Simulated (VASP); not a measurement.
# TaAl3 (I4/mmm) in VASP: notebook

The runs below take TaAl3 through single point, with PBEsol.

Everything below comes from runs of VASP 6.6.1. Logs are shortened: lines on timing, memory, paths and dates and some standing lists are left out, and cuts for length are marked.

**1. The cell of the first run**

Symmetry: I4/mmm, No. 139, tetragonal system. Conventional cell: a = 3.933 Å, b = 3.933 Å, c = 8.059 Å, α = 90.00°, β = 90.00°, γ = 90.00°. Within 3.7 Å of Ta (site symmetry 4/mmm) lie 12 Al at 2.78 to 2.82 Å. Al (site symmetry 4/mmm) has 4 Ta at 2.78 Å and 8 Al at 2.82 Å within 3.7 Å. Within 3.7 Å of Al (site symmetry -4m2) lie 8 Al at 2.78 to 2.82 Å and 4 Ta at 2.82 Å.

**2. Single point, PBEsol (15.58 Å³/atom)**

Input file INCAR:

```
SYSTEM = TaAl3
PREC = Accurate
ENCUT = 520
EDIFF = 1E-7
ISMEAR = 0
SIGMA = 0.15
LREAL = .False.
LASPH = .True.
NELM = 80
ALGO = Fast
ISIF = 2
LWAVE = .False.
LCHARG = .False.
GGA = PS
NBANDS = 18
```

Input file KPOINTS:

```
regular mesh
0
Gamma
  16 16 16
  0 0 0
```

Input file POSCAR:

```
TaAl3
1.0
   -1.9665510207      1.9665510207      4.0296596966
    1.9665510207     -1.9665510207      4.0296596966
    1.9665510207      1.9665510207     -4.0296596966
Ta Al
1 3
Direct
    0.5000000000      0.5000000000      0.0000000000
    0.0000000000      0.0000000000      0.0000000000
    0.7500000000      0.2500000000      0.5000000000
    0.2500000000      0.7500000000      0.5000000000
```

Potentials or basis: VASP PAW PBE potentials, release 64 (Ta_pv, Al).

Run with:

```console
> cat potpaw_PBE.64/Ta_pv/POTCAR potpaw_PBE.64/Al/POTCAR > POTCAR
> mpirun -np 1 vasp_std > vasp.out
```

OUTCAR:

```text
SYSTEM = TaAl3
   PREC = Accurate
   ENCUT = 520
   EDIFF = 1E-7
   ISMEAR = 0
   LREAL = .False.
   LASPH = .True.
   NELM = 80
   ISIF = 2
   GGA = PS

 ion  position               nearest neighbor table
   1  0.500  0.500  0.000-   2 2.78   2 2.78   2 2.78   2 2.78   4 2.82   3 2.82   4 2.82   3 2.82
                             4 2.82   4 2.82   3 2.82   3 2.82
   2  0.000  0.000  0.000-   1 2.78   1 2.78   1 2.78   1 2.78   4 2.82   3 2.82   4 2.82   3 2.82
                             3 2.82   3 2.82   4 2.82   4 2.82
   3  0.750  0.250  0.500-   4 2.78   4 2.78   4 2.78   4 2.78   2 2.82   1 2.82   2 2.82   1 2.82
                             1 2.82   1 2.82   2 2.82   2 2.82
   4  0.250  0.750  0.500-   3 2.78   3 2.78   3 2.78   3 2.78   2 2.82   1 2.82   2 2.82   1 2.82
                             2 2.82   2 2.82   1 2.82   1 2.82

  LATTYP: Found a body centered tetragonal cell.
 ALAT       =     3.9331020414
 C/A-ratio  =     2.0491000000

  Lattice vectors:

 A1 = (  -1.9665510207,   1.9665510207,   4.0296596966)
 A2 = (   1.9665510207,  -1.9665510207,   4.0296596966)
 A3 = (   1.9665510207,   1.9665510207,  -4.0296596966)

Analysis of symmetry for initial positions (statically):
=====================================================================
 Subroutine PRICEL returns:
 Original cell was already a primitive cell.

 Routine SETGRP: Setting up the symmetry group for a
 body centered tetragonal supercell.

 Subroutine GETGRP returns: Found 16 space group operations
 (whereof 16 operations were pure point group operations)
 out of a pool of 16 trial point group operations.

The static configuration has the point symmetry D_4h.

Analysis of symmetry for dynamics (positions and initial velocities):
=====================================================================
 Subroutine PRICEL returns:
 Original cell was already a primitive cell.

 Routine SETGRP: Setting up the symmetry group for a
 body centered tetragonal supercell.

 Subroutine GETGRP returns: Found 16 space group operations
 (whereof 16 operations were pure point group operations)
 out of a pool of 16 trial point group operations.

The dynamic configuration has the point symmetry D_4h.

 Subroutine INISYM returns: Found 16 space group operations
 (whereof 16 operations are pure point group operations),
 and found     1 'primitive' translations

----------------------------------------------------------------------------------------

                                     Primitive cell

  volume of cell :      62.3360

  direct lattice vectors                    reciprocal lattice vectors
    -1.966551021  1.966551021  4.029659697     0.000000000  0.254252239  0.124079957
     1.966551021 -1.966551021  4.029659697     0.254252239  0.000000000  0.124079957
     1.966551021  1.966551021 -4.029659697     0.254252239  0.254252239  0.000000000

  length of vectors
     4.896202927  4.896202927  4.896202927     0.282913479  0.282913479  0.359566965

  position of ions in fractional coordinates (direct lattice)
     0.500000000  0.500000000  0.000000000
     0.000000000  0.000000000  0.000000000
     0.750000000  0.250000000  0.500000000
     0.250000000  0.750000000  0.500000000

  ion indices of the primitive-cell ions
   primitive index   ion index
                 1           1
                 2           2
                 3           3
                 4           4

----------------------------------------------------------------------------------------

 KPOINTS: regular mesh

Automatic generation of k-mesh.
 Grid dimensions read from file:
 generate k-points for:   16   16   16

 Generating k-lattice:

  Cartesian coordinates                     Fractional coordinates (reciprocal lattice)
     0.000000000  0.015890765  0.007754997     0.062500000  0.000000000 -0.000000000
     0.015890765  0.000000000  0.007754997     0.000000000  0.062500000 -0.000000000
     0.015890765  0.015890765  0.000000000     0.000000000  0.000000000  0.062500000

  Length of vectors
     0.017682092  0.017682092  0.022472935

  Shift w.r.t. Gamma in fractional coordinates (k-lattice)
     0.000000000  0.000000000  0.000000000

 Subroutine IBZKPT returns following result:
 ===========================================

 Found    349 irreducible k-points:

 Following reciprocal coordinates:
            Coordinates               Weight
  0.000000  0.000000  0.000000      1.000000
  0.062500 -0.000000  0.000000      8.000000
  0.125000 -0.000000  0.000000      8.000000
  0.187500  0.000000  0.000000      8.000000
  0.250000 -0.000000  0.000000      8.000000
  0.312500  0.000000  0.000000      8.000000
[... 16 lines left out ...]
 -0.125000  0.062500 -0.000000     16.000000
 -0.062500  0.062500  0.000000      4.000000
 [... further k-points ...]
   k-points           NKPTS =    349   k-points in BZ     NKDIM =    349   number of bands    NBANDS=     18
   number of dos      NEDOS =    301   number of ions     NIONS =      4
   total plane-waves  NPLWV =  46656
   dimension x,y,z NGX =    36 NGY =   36 NGZ =   36
   dimension x,y,z NGXF=    72 NGYF=   72 NGZF=   72
   ions per type =               1   3
   NGX,Y,Z   is equivalent  to a cutoff of  12.22, 12.22, 12.22 a.u.
   NGXF,Y,Z  is equivalent  to a cutoff of  24.45, 24.45, 24.45 a.u.
 SYSTEM =  TaAl3
   PREC   = accura    normal or accurate (medium, high low for compatibility)
   ISTART =      0    job   : 0-new  1-cont  2-samecut
   ICHARG =      2    charge: 1-file 2-atom 10-const
   ISPIN  =      1    spin polarized calculation?
   LNONCOLLINEAR =      F non collinear calculations
   LSORBIT =      F    spin-orbit coupling
   LASPH  =      T    aspherical Exc in radial PAW
   ENCUT  =  520.0 eV  38.22 Ry    6.18 a.u.   9.10  9.10  9.10*2*pi/ulx,y,z
   NELM   =     80;   NELMIN=  2; NELMDL= -5     # of ELM steps
   EDIFF  = 0.1E-06   stopping-criterion for ELM
   LREAL  =      F    real-space projection
   EDIFFG = 0.1E-05   stopping-criterion for IOM
   NSW    =      0    number of steps for IOM
   IBRION =     -1    ionic relax: 0-MD 1-quasi-New 2-CG
   NFREE  =      0    steps in history (QN), initial steepest desc. (CG)
   ISIF   =      2    stress and relaxation
   ISYM   =      2    0-nonsym 1-usesym 2-fastsym
   POTIM  = 0.5000    time-step for ionic-motion
   TEBEG  =    0.0;   TEEND  =   0.0 temperature during run
   PSTRESS=    0.0 pullay stress
   NELECT =      20.0000    total number of electrons
   NUPDOWN=      -1.0000    fix difference up-down
   EMIN   =  10.00;   EMAX   =-10.00  energy-range for DOS
   EFERMI =   0.00;   METHOD = LEGACY
   ISMEAR =     0;   SIGMA  =   0.15  broadening in eV -4-tet -1-fermi 0-gaus
   EFERMI_NEDOS =   21; number of points for ismear=-14 and -15
   IALGO  =     68    algorithm
   IMIX   =      4    mixing-type and parameters
     AMIX     =   0.40;   BMIX     =  1.00
     AMIX_MAG =   1.60;   BMIX_MAG =  1.00
  volume/ion in A,a.u.               =      15.58       105.17
  Fermi-wavevector in a.u.,A,eV,Ry     =   1.120741  2.117893 17.089737  1.256060
  Thomas-Fermi vector in A             =   2.257390
   LORBIT       =      0    0 simple, 1 ext, 2 COOP (PROOUT), +10 PAW based schemes
   GGA     = PS    functional components
   LHFCALC =     F    Hartree Fock is set to
   AEXX    =    0.0000 exact exchange contribution
   IVDW    =     0    specifies the selected vdW correction
   LEPSILON=     F    determine dielectric tensor
   LRPA    =     F    only Hartree local field effects (RPA)
 non-spin polarized calculation
 RMM-DIIS sequential band-by-band and
 Gauss-broadening in eV      SIGMA  =   0.15
  energy-cutoff  :      520.00
  volume of cell :       62.34
 maximum number of plane-waves:      1705
   NGX = 19   NGY = 19   NGZ = 19

 number of electron      20.0000000 magnetization

 Free energy of the ion-electron system (eV)
  ---------------------------------------------------
  ext. energy  EPLUGINS =         0.00000000
  ---------------------------------------------------
  free energy    TOTEN  =       -25.91565762 eV

  energy without entropy =      -25.90788333  energy(sigma->0) =      -25.91177047

 E-fermi :   8.0252     XC(G=0): -11.2501

 val. band max:        8.0251596472   @ k =   0.5000   0.5000   0.4375
 cond. band min:       8.0381884472   @ k =   0.5000   0.5000   0.3750
 fundamental gap:      0.0130288000
 Fermi energy:         8.0252014619

 k-point     1 :       0.0000    0.0000    0.0000
  band No.  band energies     occupation
      1     -26.1555      2.00000
      2     -26.1555      2.00000
      3     -25.9195      2.00000
      4      -2.8985      2.00000
      5       4.7036      2.00000
      6       5.0807      2.00000
[... 10 lines left out ...]
     17      13.3688      0.00000
     18      14.1148      0.00000

 k-point     2 :       0.0625   -0.0000    0.0000
  band No.  band energies     occupation
      1     -26.1570      2.00000
      2     -26.1554      2.00000
      3     -25.9195      2.00000
      4      -2.8455      2.00000
      5       4.5734      2.00000
      6       5.0393      2.00000
[... 10 lines left out ...]
     17      13.5427      0.00000
     18      14.0920      0.00000

 k-point     3 :       0.1250   -0.0000    0.0000
  band No.  band energies     occupation
      1     -26.1612      2.00000
      2     -26.1552      2.00000
      3     -25.9195      2.00000
      4      -2.6875      2.00000
      5       4.1896      2.00000
      6       4.7929      2.00000
[... 10 lines left out ...]
     17      13.8717      0.00000
     18      14.3291      0.00000

 k-point     4 :       0.1875    0.0000    0.0000
  band No.  band energies     occupation
      1     -26.1674      2.00000
      2     -26.1548      2.00000
      3     -25.9195      2.00000
      4      -2.4271      2.00000
      5       3.6464      2.00000
      6       4.4790      2.00000
[... 10 lines left out ...]
     17      13.6159      0.00000
     18      14.7103      0.00000

 k-point     5 :       0.2500   -0.0000    0.0000
  band No.  band energies     occupation
      1     -26.1747      2.00000
      2     -26.1544      2.00000
      3     -25.9196      2.00000
      4      -2.0689      2.00000
      5       3.0205      2.00000
      6       4.1568      2.00000
[... 10 lines left out ...]
     17      13.6012      0.00000
     18      14.4269      0.00000

 k-point     6 :       0.3125    0.0000    0.0000
  band No.  band energies     occupation
      1     -26.1820      2.00000
      2     -26.1540      2.00000
      3     -25.9196      2.00000
      4      -1.6192      2.00000
      5       2.3383      2.00000
      6       3.8561      2.00000
[... 10 lines left out ...]
     17      14.0026      0.00000
     18      14.2684      0.00000

 k-point     7 :       0.3750    0.0000    0.0000
  band No.  band energies     occupation
      1     -26.1882      2.00000
      2     -26.1536      2.00000
      3     -25.9196      2.00000
      4      -1.0863      2.00000
      5       1.6208      2.00000
      6       3.6156      2.00000
[... 10 lines left out ...]
     17      14.2215      0.00000
     18      14.6547      0.00000

 k-point     8 :       0.4375    0.0000   -0.0000
  band No.  band energies     occupation
      1     -26.1924      2.00000
      2     -26.1534      2.00000
      3     -25.9196      2.00000
      4      -0.4814      2.00000
      5       0.8957      2.00000
      6       3.4627      2.00000
[... 10 lines left out ...]
     17      14.3232      0.00000
     18      14.3767      0.00000
[... 229 lines left out ...]
     17      13.8661      0.00000
     18      14.5998      0.00000

 k-point    20 :      -0.3125    0.0625    0.0000
  band No.  band energies     occupation
      1     -26.1819      2.00000
      2     -26.1553      2.00000
      3     -25.9191      2.00000
      4      -1.6641      2.00000
      5       2.4997      2.00000
      6       4.0469      2.00000
[... 10 lines left out ...]
     17      13.9106      0.00000
     18      14.0795      0.00000

 k-point    21 :      -0.2500    0.0625    0.0000
  band No.  band energies     occupation
      1     -26.1746      2.00000
      2     -26.1558      2.00000
      3     -25.9191      2.00000
      4      -2.0958      2.00000
      5       3.1926      2.00000
      6       4.3731      2.00000
[... 10 lines left out ...]
     17      13.6298      0.00000
     18      14.2906      0.00000

 k-point    22 :      -0.1875    0.0625   -0.0000
  band No.  band energies     occupation
      1     -26.1672      2.00000
      2     -26.1562      2.00000
      3     -25.9192      2.00000
      4      -2.4348      2.00000
      5       3.8575      2.00000
      6       4.6588      2.00000
[... 10 lines left out ...]
     17      13.5349      0.00000
     18      14.6584      0.00000

 k-point    23 :      -0.1250    0.0625   -0.0000
  band No.  band energies     occupation
      1     -26.1610      2.00000
      2     -26.1566      2.00000
      3     -25.9192      2.00000
      4      -2.6752      2.00000
      5       4.4787      2.00000
      6       4.8710      2.00000
[... 10 lines left out ...]
     17      13.6622      0.00000
     18      14.1758      0.00000

 k-point    24 :      -0.0625    0.0625    0.0000
  band No.  band energies     occupation
      1     -26.1570      2.00000
      2     -26.1568      2.00000
      3     -25.9194      2.00000
      4      -2.8129      2.00000
      5       4.7767      2.00000
      6       5.0493      2.00000
[... 10 lines left out ...]
     17      13.5769      0.00000
     18      13.9956      0.00000

 [... further k-points ...]

------------------------ aborting loop because EDIFF is reached ----------------------------------------

  FORCE on cell =-STRESS in cart. coord.  units (eV):
  Direction    XX          YY          ZZ          XY          YZ          ZX
  --------------------------------------------------------------------------------------
  -------------------------------------------------------------------------------------
  Total       -1.9963327     -1.9963327      4.6839638      0.0000000     -0.0000000      0.0000000
  in kB      -51.3103189    -51.3103189    120.3885850      0.0000000     -0.0000000      0.0000000
  external PRESSURE =       5.9226491 kB  Pullay stress =       0.0000000 kB

 VOLUME and BASIS-vectors are now :
 -----------------------------------------------------------------------------
  energy-cutoff  :      520.00
  volume of cell :       62.34
      direct lattice vectors                 reciprocal lattice vectors
    -1.966551021  1.966551021  4.029659697     0.000000000  0.254252239  0.124079957
     1.966551021 -1.966551021  4.029659697     0.254252239  0.000000000  0.124079957
     1.966551021  1.966551021 -4.029659697     0.254252239  0.254252239  0.000000000

 POSITION                                       TOTAL-FORCE (eV/Angst)
 -----------------------------------------------------------------------------------
      0.00000      0.00000      4.02966        -0.000000      0.000000     -0.000000
      0.00000      0.00000      0.00000        -0.000000      0.000000     -0.000000
     -0.00000      1.96655      2.01483        -0.000000     -0.000000      0.000000
      1.96655     -0.00000      2.01483         0.000000      0.000000      0.000000
 -----------------------------------------------------------------------------------
    total drift:                               -0.000000      0.000000      0.000000

  FREE ENERGIE OF THE ION-ELECTRON SYSTEM (eV)
  ---------------------------------------------------
  free  energy   TOTEN  =       -25.9156576153 eV

  energy  without entropy=      -25.9078833291  energy(sigma->0) =      -25.91177047
```

Run time: 5.1 min. Hardware: 1 thread of Intel Xeon Platinum 8488C (Sapphire Rapids), shared host; peak memory 0.49 GiB.

Results:

```
Free energy            : -25.9157 eV
Pressure               : 0.6 GPa
Band gap on the k mesh : zero (bands 10 and 11 overlap by 0.32 eV)
```

Caveat: the stress differs along the axes, from -5 to 12 GPa; the PAW data sets were made with another functional, which shifts forces and pressure a little; spin-orbit coupling is left out, which moves the levels of the heavy elements.

(Part 1 of 2 ends here.)
